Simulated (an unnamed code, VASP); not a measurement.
## Li2O in two plane-wave programs

Aim: how closely do two programs agree when they are given the same cell, functional and k mesh? The cell comes out of the VASP series on this material, whose earlier steps may have relaxed, scaled or displaced it; both programs get it as it stands.

Method: plane waves, with VASP 6.6.1 beside it; relaxation of cell and atoms at PBEsol and relaxation of cell and atoms at LDA, in the unnamed code.

## 1. The starting structure

The structure is cubic, space group Fm-3m (No. 225). Conventional cell: a = 4.577 Å, b = 4.577 Å, c = 4.577 Å, α = 90.00°, β = 90.00°, γ = 90.00°. Nearest to O lie 8 Li at 1.98 Å. Nearest to Li lie 4 O at 1.98 Å. Farther neighbours and most contacts between anions are not listed.

## 2. VASP: relaxation of cell and atoms, PBEsol

The relaxed volume is the usual yardstick between codes: its relative difference is about their pressure difference at one cell divided by the bulk modulus.

Lines of VASP's logs that name or quote its potential files are left out.

INCAR reads:

```
SYSTEM = Li2O
PREC = Accurate
ENCUT = 650
EDIFF = 1E-06
NELM = 100
ISMEAR = 0
SIGMA = 0.03
LREAL = .FALSE.
ALGO = Normal
GGA = PS
NBANDS = 12
LORBIT = 11
LWAVE = .FALSE.
LCHARG = .FALSE.
KPAR = 4
IBRION = 2
NSW = 50
ISIF = 3
EDIFFG = -0.006
```

POSCAR reads:

```
Li2O
1.0
    0.0000000000      2.2883781091      2.2883781091
    2.2883781091      0.0000000000      2.2883781091
    2.2883781091      2.2883781091      0.0000000000
O Li
1 2
Direct
    0.0000000000      0.0000000000      0.0000000000
    0.7500000000      0.7500000000      0.7500000000
    0.2500000000      0.2500000000      0.2500000000
```

KPOINTS reads:

```
Automatic mesh
0
Gamma
8 8 8
0 0 0
```

The projector-augmented-wave data sets are O and Li_sv (PBE family, release 64).

Started as:

```console
mpirun -np 4 vasp_std
```

Numbers of over 12 decimals in the logs are rounded to 6 here.

What it wrote:

```text
[banner, memory and clock lines left out]
running    4 mpi-ranks, on    1 nodes
 distrk:  each k-point on    1 cores,    4 groups
 distr:  one band on    1 cores,    1 groups

 POSCAR found type information on POSCAR O Li
 POSCAR found :  2 types and       3 ions
|                                                                             |
|               ----> ADVICE to this user running VASP <----                  |
|                                                                             |
|     You enforced a specific xc type in the INCAR file but a different       |
|     [... a line on the potential file left out ...]
|     I HOPE YOU KNOW WHAT YOU ARE DOING!                                     |
|                                                                             |

 LDA part: xc-table for (Slater+PW92), standard interpolation
 POSCAR, INCAR and KPOINTS ok, starting setup
 FFT: planning ... GRIDC
 FFT: planning ... GRID_SOFT
 FFT: planning ... GRID
 WAVECAR not read
 entering main loop
       N       E                     dE             d eps       ncg     rms          rms(c)
DAV:   1     0.503255080651E+02    0.50326E+02   -0.66390E+03   696   0.124E+03
DAV:   2    -0.104000981938E+02   -0.60726E+02   -0.58073E+02   824   0.260E+02
DAV:   3    -0.163328255179E+02   -0.59327E+01   -0.58814E+01  1316   0.593E+01
DAV:   4    -0.163704731605E+02   -0.37648E-01   -0.37643E-01   824   0.651E+00
DAV:   5    -0.163707049103E+02   -0.23175E-03   -0.23175E-03   956   0.421E-01    0.701E+00
DAV:   6    -0.148062716596E+02    0.15644E+01   -0.76718E+00   716   0.155E+01    0.277E+00
DAV:   7    -0.147653364281E+02    0.40935E-01   -0.18472E-01   808   0.325E+00    0.146E+00
DAV:   8    -0.147542320198E+02    0.11104E-01   -0.64253E-02   720   0.263E+00    0.370E-01
DAV:   9    -0.147528629193E+02    0.13691E-02   -0.61852E-03   884   0.684E-01    0.108E-01
DAV:  10    -0.147531406951E+02   -0.27778E-03   -0.58817E-04   744   0.213E-01    0.486E-02
DAV:  11    -0.147531186373E+02    0.22058E-04   -0.43968E-05   832   0.791E-02    0.109E-02
DAV:  12    -0.147531187288E+02   -0.91559E-07   -0.46287E-06   928   0.247E-02
   1 F= -.14753119E+02 E0= -.14753119E+02  d E =-.147531E+02
 curvature:   0.00 expect dE= 0.000E+00 dE for cont linesearch  0.000E+00
 trial: gam= 0.00000 g(F)=  0.123E-48 g(S)=  0.112E-05 ort = 0.000E+00 (trialstep = 0.100E+01)
 search vector abs. value=  0.112E-05
 reached required accuracy - stopping structural energy minimisation
```

OUTCAR, selected parts (step 2):

```text
ion  position               nearest neighbor table
   1  0.000  0.000  0.000-   2 1.98   2 1.98   2 1.98   2 1.98   3 1.98   3 1.98   3 1.98   3 1.98

  LATTYP: Found a face centered cubic cell.
 ALAT       =     4.5767562182

 Subroutine GETGRP returns: Found 48 space group operations
 (whereof 48 operations were pure point group operations)

The static configuration has the point symmetry O_h .

 Found     29 irreducible k-points:

   k-points           NKPTS =     29   k-points in BZ     NKDIM =     29   number of bands    NBANDS=     12

   dimension x,y,z NGX =    28 NGY =   28 NGZ =   28
   dimension x,y,z NGXF=    56 NGYF=   56 NGZF=   56

   ENCUT  =  650.0 eV  47.77 Ry    6.91 a.u.   6.73  6.73  6.73*2*pi/ulx,y,z

   NELECT =      12.0000    total number of electrons

 k-points in reciprocal lattice and weights: Automatic mesh
   0.00000000  0.00000000  0.00000000       0.002
   0.12500000  0.00000000  0.00000000       0.016
   0.25000000  0.00000000  0.00000000       0.016
   0.37500000  0.00000000  0.00000000       0.016
   0.50000000  0.00000000  0.00000000       0.008
   0.12500000  0.12500000  0.00000000       0.012
   0.25000000  0.12500000  0.00000000       0.047
   0.37500000  0.12500000  0.00000000       0.047
   0.50000000  0.12500000  0.00000000       0.047
[...]
-0.37500000  0.50000000  0.12500000       0.023
  -0.25000000  0.50000000  0.25000000       0.012

 average (electrostatic) potential at core
       1 -70.8509       2 -59.9374       3 -59.9374

 E-fermi :   1.5691

 k-point     1 :       0.0000    0.0000    0.0000
  band No.  band energies     occupation
    ...
      2     -40.4674      2.00000
      3     -14.0259      2.00000
      4       1.3734      2.00000
      5       1.3734      2.00000
      6       1.3734      2.00000
      7       6.7414      0.00000
      8      13.3292      0.00000
      9      13.3292      0.00000
     10      13.3293      0.00000
     11      20.4915      0.00000
    ...

 k-point     2 :       0.1250    0.0000    0.0000
  band No.  band energies     occupation
    ...
      2     -40.4801      2.00000
      3     -13.9954      2.00000
      4       0.8425      2.00000
      5       1.2975      2.00000
      6       1.2975      2.00000
      7       7.1583      0.00000
      8      13.3710      0.00000
      9      13.5511      0.00000
     10      13.5512      0.00000
     11      19.1244      0.00000
    ...

 k-point     3 :       0.2500    0.0000    0.0000
  band No.  band energies     occupation
    ...
      2     -40.5160      2.00000
      3     -13.9177      2.00000
      4      -0.2388      2.00000
      5       1.1262      2.00000
      6       1.1262      2.00000
      7       8.1564      0.00000
      8      13.1956      0.00000
      9      13.8128      0.00000
     10      13.8129      0.00000
     11      18.2719      0.00000
    ...

  Total        0.0048201      0.0048201      0.0048201      0.0000000     -0.0000000      0.0000000
  in kB        0.3222207      0.3222207      0.3222207      0.0000000     -0.0000000      0.0000000
  external PRESSURE =       0.3222207 kB  Pullay stress =       0.0000000 kB

  energy-cutoff  :      650.00
  volume of cell :       23.97
      direct lattice vectors                 reciprocal lattice vectors
     0.000000000  2.288378109  2.288378109    -0.218495361  0.218495361  0.218495361
     2.288378109  0.000000000  2.288378109     0.218495361 -0.218495361  0.218495361
     2.288378109  2.288378109  0.000000000     0.218495361  0.218495361 -0.218495361

 POSITION                                       TOTAL-FORCE (eV/Angst)
 -----------------------------------------------------------------------------------
      0.00000      0.00000      0.00000        -0.000000     -0.000000     -0.000000
      3.43257      3.43257      3.43257         0.000000     -0.000000      0.000000
      1.14419      1.14419      1.14419         0.000000      0.000000      0.000000
 -----------------------------------------------------------------------------------
    total drift:                                0.000000      0.000000      0.000000

  FREE ENERGIE OF THE ION-ELECTRON SYSTEM (eV)
  ---------------------------------------------------
  free  energy   TOTEN  =       -14.7531187288 eV

  energy  without entropy=      -14.7531187288  energy(sigma->0) =      -14.75311873

 reached required accuracy - stopping structural energy minimisation

 total charge
# of ion       s       p       d       tot
------------------------------------------
    1        1.526   3.496   0.000   5.022
    2        2.038   0.100   0.000   2.138
    3        2.038   0.100   0.000   2.138
--------------------------------------------------
tot          5.602   3.695   0.000   9.297

[... 3 further parts left out ...]
```

## 3. The unnamed code: relaxation of cell and atoms, PBEsol

The unnamed code runs on its default PAW (the set named soft_2) files.

The same cell, functional, mesh and smearing now go to the unnamed code, which takes its cutoff from its data sets.

input.yaml reads:

```yaml
crystal:
  lattice:
    - [0.0, 2.2883781091, 2.2883781091]
    - [2.2883781091, 0.0, 2.2883781091]
    - [2.2883781091, 2.2883781091, 0.0]
  atoms:
    - { symbol: O, position: [0.0, 0.0, 0.0] }
    - { symbol: Li, position: [0.75, 0.75, 0.75] }
    - { symbol: Li, position: [0.25, 0.25, 0.25] }
hamiltonian:
  xc: pbesol
  pseudopotentials: { kind: paw }
kpoints:
  mp_grid: { grid: [8, 8, 8] }
scf:
  occupations: { method: gaussian, width: 0.03 }
relax:
  f_tol: 0.01
  max_steps: 60
  cell: { stress_tol: 0.05 }
output:
  forces: true
  stress: true
```

Started as:

```console
dft run input.yaml --threads 4 --pin off --max-ram 9216MiB --backend cpu --events-out ev --progress --plain --runs-dir out
```

What it wrote:

```text
Engine: dft, aarch64-unknown-linux-gnu
Pseudopotentials: kind: paw
Pseudopotential: O, paw, valence charge 6, recommended cutoff 420 eV (normal), O.paw
Pseudopotential: Li, paw, valence charge 3, recommended cutoff 420 eV (normal), Li.paw
Functional definition: PBEsol
  exchange = pbesol_x
  correlation = pbesol_c
Crystal: 3 atoms, lattice volume = 23.967 Å³
Basis set: ecut = 420 eV, 459 PW (Γ), exchange–correlation on 48×48×48 points (8 copies of the dense FFT grid, shifted against one another)
Bands: 10, of which v1, the nominal top of the filled ones, is band 6 counted from 1 (5 counted from 0)
Symmetry: 48 space group operations
Space group: Fm-3m (ITA 225), of the structure as read, at distance tolerance 2.9e-5 Å
k-points: 29 of 512
Non-local potential: O, projectors of the file, l = 0: 2, l = 1: 2, l = 2: 1
Non-local potential: Li, projectors of the file, l = 0: 3, l = 1: 2, l = 2: 1
PAW form: soft (Blöchl's): semilocal exchange-correlation on the pseudo side does not see the compensation charge
PAW frozen core: O, regenerated for the run's functional, and the local potential with it (the file was generated under x = pbe(κ = 0.804, μ = 0.219515), c = pbe(β = 0.066725))
PAW one-centre angular grid: O, 110 points (default); XC on 64 Gauss nodes
PAW one-centre angular grid: Li, 110 points (default); XC on 64 Gauss nodes
Initial density: superposition of atomic densities (neutral atoms: chi_scale 0, normalization atom), corrected by the library's trained network
Initial wavefunctions: pseudopotential atomic-orbital guess
Functional: x = pbesol(κ = 0.804, μ = 0.123457), c = pbesol(β = 0.046)
SCF iter   1: F=—  HF=-969.891738 eV  |F-HF|=—  |Δ(HF+E_count)|=         —  Δρ=1.31e-2  dr2=3.50e-2  ethr=1.77e-3  ⟨swp⟩=5.3  Hψ=1630  notcnv=0
preconditioner: auto → none  [insulator: Δε(μ)=4.696 eV  Ē_g=15.926 eV  σ=0.030 eV  W_gap=1.00  n_scr=8 (ndim 8)  ℏωp=21.5 eV  f_vac=0.000  D(μ)=0.00/eV (n_scr^D=0)  ε∞_Penn≈2.8]
SCF iter   2: F=—  HF=-969.881814 eV  |F-HF|=—  |Δ(HF+E_count)|=   9.92e-3  Δρ=4.21e-3  dr2=4.30e-3  ethr=2.92e-4  ⟨swp⟩=2.0  Hψ=614  notcnv=0
SCF iter   3: F=—  HF=-969.880664 eV  |F-HF|=—  |Δ(HF+E_count)|=   1.15e-3  Δρ=6.12e-4  dr2=3.07e-5  ethr=3.58e-5  ⟨swp⟩=2.4  Hψ=473  notcnv=0
SCF iter   4: F=—  HF=-969.880656 eV  |F-HF|=—  |Δ(HF+E_count)|=   7.49e-6  Δρ=1.81e-4  dr2=6.15e-6  ethr=2.56e-7  ⟨swp⟩=2.2  Hψ=396  notcnv=0
iter 5 did not close the SCF: its close was put off for the readings that it lacked (scf_convergence_deferred on its scf_iter line)
SCF iter   5: F=-969.880655 eV  HF=-969.880655 eV  |F-HF|=1.07e-9  |Δ(HF+E_count)|=   1.57e-6  Δρ=5.81e-6  dr2=6.84e-9  ethr=5.13e-8  ⟨swp⟩=2.2  Hψ=386  notcnv=0
SCF iter   6: F=-969.880655 eV  HF=-969.880655 eV  |F-HF|=5.02e-11  |Δ(HF+E_count)|=   1.83e-9  Δρ=1.00e-6  dr2=1.59e-10  ethr=5.70e-11  ⟨swp⟩=1.7  Hψ=855  notcnv=0
SCF 1 converged in 6 iterations: F = -969.880655 eV  dr2 = 1.59e-10
  greatest PAW one-centre occupation: 1.000 electrons in one spin orbital (limit 2), on the Li atom at site 2 (counted from 0), in its partial waves of l = 0
relax step   1: F+E_penalty+E_count = -969.88065484 eV  Δ(F+E_penalty+E_count) = +0.000e0 eV  max|allowed force component| = 2.467e-17 eV/Å  Δτ_max = 0.0000 Å  P = +0.166 GPa  Ω = 23.967 Å³  (6 SCF iters, dr2 threshold 1.00e-7 eV, accepted)
[...]
relax step   2: F+E_penalty+E_count = -969.88061760 eV  Δ(F+E_penalty+E_count) = +3.724e-5 eV  max|allowed force component| = 1.018e-16 eV/Å  Δτ_max = 0.0000 Å  P = +0.112 GPa  Ω = 23.981 Å³  energy of the carried Pulay correction = -4.973e-5 eV  (6 SCF iters, dr2 threshold 6.85e-8 eV, accepted)
[...]
relax step   3: F+E_penalty+E_count = -969.88052437 eV  Δ(F+E_penalty+E_count) = +9.323e-5 eV  max|allowed force component| = 4.626e-17 eV/Å  Δτ_max = 0.0000 Å  P = +0.000 GPa  Ω = 24.012 Å³  energy of the carried Pulay correction = -1.535e-4 eV  (6 SCF iters, dr2 threshold 3.13e-8 eV, accepted)
[...]
relax step   4: F+E_penalty+E_count = -969.88078604 eV  Δ(F+E_penalty+E_count) = -2.617e-4 eV  max|allowed force component| = 3.392e-17 eV/Å  Δτ_max = 0.0000 Å  P = +0.011 GPa  Ω = 24.012 Å³  stress off target by 1.15e-2 GPa  SCF on the basis re-selected at this cell (its energy is not comparable with the rows above)  (8 SCF iters)
basis re-selected at this cell: Δ(F+E_penalty+E_count) = -2.617e-4 eV, ΔP = +0.011 GPa vs the last step (what re-selecting the basis moved, of the pressure what is left beyond the Pulay correction that the steps carried, after the strain that the cell walked since its last selection, with what the two solves' SCF thresholds leave and, on support functions, any second-order correction that the steps lacked; it is no m [...]
SCF converged after 8 iterations
Free energy (F): -969.880786 eV
Harris-Foulkes:  -969.880786 eV  (|F-HF|=2.27e-13)
Internal energy: -969.880786 eV  (E = F + TS)
E sigma→0 (E₀):  -969.880786 eV
Fermi energy:    5.432364 eV
--- Per-component energies (eV) ---
  E_band       = -170.152920
  E_kinetic    = 222.377742
  E_local      = -560.029742  (includes V_loc(G=0)·N_el)
  E_nonlocal   = -17.577735
  E_hartree    = 184.058704
  E_xc         = -96.251291
  E_vxc        = -123.941161  (∫ρ·V_xc dr)
  E_paw        = -191.645221  (= ΣΔE_a)
  E_vpaw       = -59.102006  (= ΣTr[D̂ρ^β])
  E_aug_tail   = 0.002575  (compensation charges beyond the density's cutoff)
  E_ewald      = -510.851106
  E_core_change = 0.035288  (= ΣΔE_core)
  E_smearing   = -0.000000  (= −TS)
  E_closure    = -0.000000  (closes the sum)
  Σ components = -969.880786   (vs F -969.880786, Δ=0.00e0)
--- Forces (eV/Å), atoms counted from 1 ---
  atom   1  O     -0.00000000     0.00000000    -0.00000000
  atom   2  Li     0.00000000    -0.00000000     0.00000000
  atom   3  Li     0.00000000     0.00000000     0.00000000
  max |Σ_I F_I| component: 5.55e-17 eV/Å
--- Stress (GPa, compression-positive) ---
        0.011491      -0.000000      -0.000000
       -0.000000       0.011491      -0.000000
       -0.000000      -0.000000       0.011491
  P = ⅓ Tr σ = 0.0115 GPa (0.115 kbar)
--- Relaxed structure (3 steps of the walk, 3 accepted, 1 SCFs on fresh bases) ---
  F+E_penalty+E_count = -969.88078604 eV   max|allowed force component| = 3.392e-17 eV/Å   (the final SCF, on the basis selected at the relaxed cell)
  cell:  # Å, volume = 24.0116 Å³
    - [0, 2.289796, 2.289796]
    - [2.289796, 0, 2.289796]
    - [2.289796, 2.289796, 0]
  atoms:
    - { symbol: O, position: [0, 0, 0] }
    - { symbol: Li, position: [0.75, 0.75, 0.75] }
    - { symbol: Li, position: [0.25, 0.25, 0.25] }
```

Wall time 1 s (4 threads of Arm Neoverse V1, shared host); peak memory 0.3 GiB; 2.8 s of CPU time.

[end of part 1 of 2]

[Lines on the potential files, build, host, timing and source positions are cut from VASP's logs without a mark.]

[Logs are printed without paths, hosts, clocks, repeated set-up lines and the standing remarks that a program may print on its own settings, such as how far it seeks lower states.]

[Hosts, paths, dates, database ids (printed as entryN), source tags and the programs' standing remarks are cut or masked in the printed files.]
